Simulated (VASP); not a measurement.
The system is CsGeI3.

```xyz
5
Lattice="4.2086 2.4298 3.5616 -4.2086 2.4298 3.5616 0.0000 -4.8597 3.5616" Properties=species:S:1:pos:R:3 pbc="T T T"
I    -2.0698    1.1950    7.1681
I     0.0000   -2.3901    7.1681
I     2.0698    1.1950    7.1681
Cs    0.0000    0.0000    0.1068
Ge    0.0000    0.0000    5.7637
```

- Program: VASP 6.6.1
- Task: relaxation of cell and atoms
- Functional: PBE
- Potentials or basis: VASP PAW PBE potentials, release 64 (I, Cs_sv, Ge_d)
- Cutoff: 600 eV
- k mesh: 3 × 3 × 3
- Occupations: fermi-dirac, width 0.1 eV
- Spin: no spin polarisation

At the start: pressure 0.3 GPa; volume 43.71 Å³/atom.

**Question.** How do energy, volume and symmetry change on relaxing?

**Answer.** Over 13 steps the energy falls by 4.7 meV/atom and the volume is 42.56 Å³/atom (-2.6 %); space group R3m (No. 160, to 0.05 Å).

The path:
| step | energy change (eV) | largest force (eV/Å) | pressure (GPa) | volume (Å³) |
| --- | --- | --- | --- | --- |
| 1 | 0.0000 | 0.2798 | 0.30 | 218.53 |
| 2 | -0.0089 | 0.1494 | -0.02 | 221.15 |
| 3 | -0.0098 | 0.0937 | -0.17 | 222.42 |
| 4 | -0.0123 | 0.0887 | -0.15 | 221.31 |
| 5 | -0.0180 | 0.0769 | -0.05 | 218.01 |
| 6 | -0.0198 | 0.0772 | 0.23 | 211.49 |
| 7 | -0.0207 | 0.0774 | 0.11 | 213.93 |
| 8 | -0.0222 | 0.0320 | -0.05 | 214.70 |
| 9 | -0.0222 | 0.0329 | -0.05 | 214.73 |
| 10 | -0.0229 | 0.0262 | -0.02 | 213.97 |
| 11 | -0.0235 | 0.0113 | 0.06 | 212.31 |
| 12 | -0.0237 | 0.0082 | -0.05 | 213.05 |
| 13 | -0.0237 | 0.0087 | 0.02 | 212.80 |

Final structure:
```
CELL_PARAMETERS angstrom
4.21438 2.43317 3.45873
-4.21438 2.43317 3.45873
0.00000 -4.86635 3.45873
ATOMIC_POSITIONS crystal
I 0.50958 0.00836 0.50958
I 0.50958 0.50958 0.00836
I 0.00836 0.50958 0.50958
Cs 0.01013 0.01013 0.01013
Ge 0.52439 0.52439 0.52439
```

The PBE cell relaxation behind this (5 atoms in its input) took 2.3 min on one MPI rank of Intel Xeon 6975P-C (Granite Rapids). Command: `mpirun -np 1 vasp_std > vasp.out`. The host was shared with other jobs, which can slow a run.
